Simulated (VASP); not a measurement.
# CaSiAu (P-6m2) in VASP: single point with PBEsol

Aim: the single point of CaSiAu with PBEsol.

Everything below comes from runs of VASP 6.6.1. Logs are shortened: lines on timing, memory, paths and dates and some standing lists are left out, and cuts for length are marked.

## 1. The cell of the first run

The structure is hexagonal, space group P-6m2 (No. 187). The conventional cell has a = 4.328 Å, b = 4.328 Å, c = 3.942 Å, α = 90.00°, β = 90.00°, γ = 120.00°. Ca (site symmetry -6m2) has 6 Au at 3.18 Å and 6 Si at 3.18 Å and 8 Ca at 3.94 to 4.33 Å within 4.4 Å. Within 3.3 Å of Si (site symmetry -6m2) lie 3 Au at 2.50 Å and 6 Ca at 3.18 Å. Within 3.3 Å of Au (site symmetry -6m2) lie 3 Si at 2.50 Å and 6 Ca at 3.18 Å.

## 2. Single point, PBEsol

Input file INCAR:

```
SYSTEM = CaSiAu
PREC = Accurate
ENCUT = 520
EDIFF = 1E-7
ISMEAR = -1
SIGMA = 0.05
LREAL = .FALSE.
LASPH = .TRUE.
NELM = 80
ALGO = Normal
ISIF = 2
LWAVE = .FALSE.
LCHARG = .FALSE.
GGA = PS
NBANDS = 20
```

Input file KPOINTS:

```
Automatic mesh
0
G
  9 9 9
  0 0 0
```

Input file POSCAR:

```
CaSiAu
1.0
    4.3275900000      0.0000000000      0.0000000000
   -2.1638000000      3.7478100000      0.0000000000
    0.0000000000      0.0000000000      3.9425000000
Ca Si Au
1 1 1
Direct
    0.3333333333      0.6666666667      0.0000000000
    0.0000000000      0.0000000000      0.5000000000
    0.6666666667      0.3333333333      0.5000000000
```

Potentials or basis: VASP PAW PBE potentials, release 64 (Ca_sv, Si, Au).

Run with:

```
$ cat potpaw_PBE.64/Ca_sv/POTCAR potpaw_PBE.64/Si/POTCAR potpaw_PBE.64/Au/POTCAR > POTCAR
$ mpirun -np 1 vasp_std > vasp.out
```

OUTCAR:

```text
SYSTEM = CaSiAu
   PREC = Accurate
   ENCUT = 520
   EDIFF = 1E-7
   ISMEAR = -1
   LREAL = .FALSE.
   LASPH = .TRUE.
   NELM = 80
   ISIF = 2
   GGA = PS

 ion  position               nearest neighbor table
   1  0.333  0.667  0.000-   3 3.18   3 3.18   3 3.18   3 3.18   3 3.18   3 3.18
   2  0.000  0.000  0.500-   3 2.50   3 2.50   3 2.50
   3  0.667  0.333  0.500-   2 2.50   2 2.50   2 2.50   1 3.18   1 3.18   1 3.18   1 3.18   1 3.18
                             1 3.18

  LATTYP: Found a hexagonal cell.
 ALAT       =     4.3275900000
 C/A-ratio  =     0.9110151378

  Lattice vectors:

 A1 = (   4.3275900000,   0.0000000000,   0.0000000000)
 A2 = (  -2.1638000000,   3.7478100000,   0.0000000000)
 A3 = (   0.0000000000,   0.0000000000,   3.9425000000)

Analysis of symmetry for initial positions (statically):
=====================================================================
 Subroutine PRICEL returns:
 Original cell was already a primitive cell.

 Routine SETGRP: Setting up the symmetry group for a
 hexagonal supercell.

 Subroutine GETGRP returns: Found 12 space group operations
 (whereof 12 operations were pure point group operations)
 out of a pool of 24 trial point group operations.

The static configuration has the point symmetry D_3h.

Analysis of symmetry for dynamics (positions and initial velocities):
=====================================================================
 Subroutine PRICEL returns:
 Original cell was already a primitive cell.

 Routine SETGRP: Setting up the symmetry group for a
 hexagonal supercell.

 Subroutine GETGRP returns: Found 12 space group operations
 (whereof 12 operations were pure point group operations)
 out of a pool of 24 trial point group operations.

The dynamic configuration has the point symmetry D_3h.

 Subroutine INISYM returns: Found 12 space group operations
 (whereof 12 operations are pure point group operations),
 and found     1 'primitive' translations

----------------------------------------------------------------------------------------

                                     Primitive cell

  volume of cell :      63.9433

  direct lattice vectors                    reciprocal lattice vectors
     4.327590000  0.000000000  0.000000000     0.231075495  0.133411554  0.000000000
    -2.163800000  3.747810000  0.000000000     0.000000000  0.266822491  0.000000000
     0.000000000  0.000000000  3.942500000     0.000000000  0.000000000  0.253646164

  length of vectors
     4.327590000  4.327598669  3.942500000     0.266823025  0.266822491  0.253646164

  position of ions in fractional coordinates (direct lattice)
     0.333333333  0.666666667  0.000000000
     0.000000000  0.000000000  0.500000000
     0.666666667  0.333333333  0.500000000

  ion indices of the primitive-cell ions
   primitive index   ion index
                 1           1
                 2           2
                 3           3

----------------------------------------------------------------------------------------

 KPOINTS: Automatic mesh

Automatic generation of k-mesh.
 Grid dimensions read from file:
 generate k-points for:    9    9    9

 Generating k-lattice:

  Cartesian coordinates                     Fractional coordinates (reciprocal lattice)
     0.025675055  0.014823506  0.000000000     0.111111111  0.000000000  0.000000000
     0.000000000  0.029646943  0.000000000     0.000000000  0.111111111  0.000000000
     0.000000000  0.000000000  0.028182907     0.000000000  0.000000000  0.111111111

  Length of vectors
     0.029647003  0.029646943  0.028182907

  Shift w.r.t. Gamma in fractional coordinates (k-lattice)
     0.000000000  0.000000000  0.000000000

 Subroutine IBZKPT returns following result:
 ===========================================

 Found     60 irreducible k-points:

 Following reciprocal coordinates:
            Coordinates               Weight
  0.000000  0.000000  0.000000      1.000000
  0.111111  0.000000  0.000000      6.000000
  0.222222  0.000000  0.000000      6.000000
  0.333333 -0.000000  0.000000      6.000000
  0.444444  0.000000  0.000000      6.000000
  0.111111  0.111111  0.000000      6.000000
[... 16 lines left out ...]
  0.333333  0.222222  0.111111     24.000000
  0.333333  0.333333  0.111111      4.000000
 [... further k-points ...]
   k-points           NKPTS =     60   k-points in BZ     NKDIM =     60   number of bands    NBANDS=     20
   number of dos      NEDOS =    301   number of ions     NIONS =      3
   total plane-waves  NPLWV =  30720
   dimension x,y,z NGX =    32 NGY =   32 NGZ =   30
   dimension x,y,z NGXF=    64 NGYF=   64 NGZF=   60
   ions per type =               1   1   1
   NGX,Y,Z   is equivalent  to a cutoff of  12.29, 12.29, 12.65 a.u.
   NGXF,Y,Z  is equivalent  to a cutoff of  24.59, 24.59, 25.30 a.u.
 SYSTEM =  CaSiAu
   PREC   = accura    normal or accurate (medium, high low for compatibility)
   ISTART =      0    job   : 0-new  1-cont  2-samecut
   ICHARG =      2    charge: 1-file 2-atom 10-const
   ISPIN  =      1    spin polarized calculation?
   LNONCOLLINEAR =      F non collinear calculations
   LSORBIT =      F    spin-orbit coupling
   LASPH  =      T    aspherical Exc in radial PAW
   ENCUT  =  520.0 eV  38.22 Ry    6.18 a.u.   8.05  8.05  7.33*2*pi/ulx,y,z
   NELM   =     80;   NELMIN=  2; NELMDL= -5     # of ELM steps
   EDIFF  = 0.1E-06   stopping-criterion for ELM
   LREAL  =      F    real-space projection
   EDIFFG = 0.1E-05   stopping-criterion for IOM
   NSW    =      0    number of steps for IOM
   IBRION =     -1    ionic relax: 0-MD 1-quasi-New 2-CG
   NFREE  =      0    steps in history (QN), initial steepest desc. (CG)
   ISIF   =      2    stress and relaxation
   ISYM   =      2    0-nonsym 1-usesym 2-fastsym
   POTIM  = 0.5000    time-step for ionic-motion
   TEBEG  =    0.0;   TEEND  =   0.0 temperature during run
   PSTRESS=    0.0 pullay stress
   NELECT =      25.0000    total number of electrons
   NUPDOWN=      -1.0000    fix difference up-down
   EMIN   =  10.00;   EMAX   =-10.00  energy-range for DOS
   EFERMI =   0.00;   METHOD = LEGACY
   ISMEAR =    -1;   SIGMA  =   0.05  broadening in eV -4-tet -1-fermi 0-gaus
   EFERMI_NEDOS =   21; number of points for ismear=-14 and -15
   IALGO  =     38    algorithm
   IMIX   =      4    mixing-type and parameters
     AMIX     =   0.40;   BMIX     =  1.00
     AMIX_MAG =   1.60;   BMIX_MAG =  1.00
  volume/ion in A,a.u.               =      21.31       143.84
  Fermi-wavevector in a.u.,A,eV,Ry     =   1.197080  2.262152 19.497144  1.433000
  Thomas-Fermi vector in A             =   2.333004
   LORBIT       =      0    0 simple, 1 ext, 2 COOP (PROOUT), +10 PAW based schemes
   GGA     = PS    functional components
   LHFCALC =     F    Hartree Fock is set to
   AEXX    =    0.0000 exact exchange contribution
   IVDW    =     0    specifies the selected vdW correction
   LEPSILON=     F    determine dielectric tensor
   LRPA    =     F    only Hartree local field effects (RPA)
 non-spin polarized calculation
  energy-cutoff  :      520.00
  volume of cell :       63.94
 maximum number of plane-waves:      1736
   NGX = 17   NGY = 17   NGZ = 15

 number of electron      25.0000003 magnetization

 Free energy of the ion-electron system (eV)
  ---------------------------------------------------
  ext. energy  EPLUGINS =         0.00000000
  ---------------------------------------------------
  free energy    TOTEN  =       -13.85727317 eV

  energy without entropy =      -13.84284913  energy(sigma->0) =      -13.85006115

 E-fermi :   5.8869     XC(G=0): -10.4128

 val. band max:        5.8862062359   @ k =   0.4444   0.1111   0.4444
 cond. band min:       5.9130939209   @ k =   0.2222   0.0000   0.2222
 fundamental gap:      0.0268876850
 Fermi energy:         5.8869178737

 k-point     1 :       0.0000    0.0000    0.0000
  band No.  band energies     occupation
      1     -34.6692      2.00000
      2     -15.7768      2.00000
      3     -15.7768      2.00000
      4     -15.7527      2.00000
      5      -3.9435      2.00000
      6      -0.0157      2.00000
[... 12 lines left out ...]
     19      10.6810      0.00000
     20      11.6071      0.00000

 k-point     2 :       0.1111    0.0000    0.0000
  band No.  band energies     occupation
      1     -34.6689      2.00000
      2     -15.7836      2.00000
      3     -15.7781      2.00000
      4     -15.7522      2.00000
      5      -3.8130      2.00000
      6      -0.0646      2.00000
[... 12 lines left out ...]
     19      10.2842      0.00000
     20      11.7569      0.00000

 k-point     3 :       0.2222    0.0000    0.0000
  band No.  band energies     occupation
      1     -34.6680      2.00000
      2     -15.8005      2.00000
      3     -15.7814      2.00000
      4     -15.7511      2.00000
      5      -3.4486      2.00000
      6      -0.1630      2.00000
[... 12 lines left out ...]
     19      10.6129      0.00000
     20      12.1229      0.00000

 k-point     4 :       0.3333   -0.0000    0.0000
  band No.  band energies     occupation
      1     -34.6670      2.00000
      2     -15.8195      2.00000
      3     -15.7852      2.00000
      4     -15.7498      2.00000
      5      -2.9539      2.00000
      6      -0.1810      2.00000
[... 12 lines left out ...]
     19      10.7294      0.00000
     20      12.7405      0.00000

 k-point     5 :       0.4444    0.0000    0.0000
  band No.  band energies     occupation
      1     -34.6663      2.00000
      2     -15.8317      2.00000
      3     -15.7876      2.00000
      4     -15.7489      2.00000
      5      -2.5654      2.00000
      6       0.0233      2.00000
[... 12 lines left out ...]
     19      10.7367      0.00000
     20      12.6598      0.00000
[... 353 lines left out ...]
      6       0.1194      2.00000
[... 12 lines left out ...]
     19      11.9345      0.00000
     20      12.3761      0.00000

 k-point    22 :       0.2222    0.2222    0.1111
  band No.  band energies     occupation
      1     -34.6660      2.00000
      2     -15.8182      2.00000
      3     -15.7934      2.00000
      4     -15.7596      2.00000
      5      -2.6748      2.00000
      6      -0.1409      2.00000
[... 12 lines left out ...]
     19      11.9563      0.00000
     20      12.2826      0.00000

 k-point    23 :       0.3333    0.2222    0.1111
  band No.  band energies     occupation
      1     -34.6655      2.00000
      2     -15.8220      2.00000
      3     -15.8006      2.00000
      4     -15.7587      2.00000
      5      -2.3826      2.00000
      6       0.0680      2.00000
[... 12 lines left out ...]
     19      12.4639      0.00000
     20      12.5940      0.00000

 k-point    24 :       0.3333    0.3333    0.1111
  band No.  band energies     occupation
      1     -34.6653      2.00000
      2     -15.8133      2.00000
      3     -15.8131      2.00000
      4     -15.7584      2.00000
      5      -2.2836      2.00000
      6       0.2450      2.00000
[... 12 lines left out ...]
     19      12.8254      0.00000
     20      13.0856      0.00000

 [... further k-points ...]

------------------------ aborting loop because EDIFF is reached ----------------------------------------

  FORCE on cell =-STRESS in cart. coord.  units (eV):
  Direction    XX          YY          ZZ          XY          YZ          ZX
  --------------------------------------------------------------------------------------
  -------------------------------------------------------------------------------------
  Total       -0.9261981     -0.9262017     -0.4952949      0.0000012     -0.0000000      0.0000000
  in kB      -23.2070057    -23.2070939    -12.4102082      0.0000310     -0.0000000      0.0000000
  external PRESSURE =     -19.6081026 kB  Pullay stress =       0.0000000 kB

 VOLUME and BASIS-vectors are now :
 -----------------------------------------------------------------------------
  energy-cutoff  :      520.00
  volume of cell :       63.94
      direct lattice vectors                 reciprocal lattice vectors
     4.327590000  0.000000000  0.000000000     0.231075495  0.133411554  0.000000000
    -2.163800000  3.747810000  0.000000000     0.000000000  0.266822491  0.000000000
     0.000000000  0.000000000  3.942500000     0.000000000  0.000000000  0.253646164

 POSITION                                       TOTAL-FORCE (eV/Angst)
 -----------------------------------------------------------------------------------
     -0.00000      2.49854      0.00000         0.000000      0.000000      0.000000
      0.00000      0.00000      1.97125         0.000000      0.000000      0.000000
      2.16379      1.24927      1.97125        -0.000000     -0.000000      0.000000
 -----------------------------------------------------------------------------------
    total drift:                                0.000041      0.000057      0.000000

  FREE ENERGIE OF THE ION-ELECTRON SYSTEM (eV)
  ---------------------------------------------------
  free  energy   TOTEN  =       -13.8572731711 eV

  energy  without entropy=      -13.8428491315  energy(sigma->0) =      -13.85006115
```

It took 88 s on 1 thread of Intel Xeon Platinum 8259CL at 2.50GHz (Skylake/Cascade Lake), shared host; peak memory 0.24 GiB.

Results:

* Free energy: -13.8573 eV
* Pressure: -2.0 GPa
* Band gap on the k mesh: zero (an odd number of electrons rules out a gap without spin polarisation)

Caveat: the PAW data sets were made with another functional, which shifts forces and pressure a little; spin-orbit coupling is left out, which moves the levels of the heavy elements.

The gap in the log of VASP goes by the Fermi energy; the results here count the filled bands.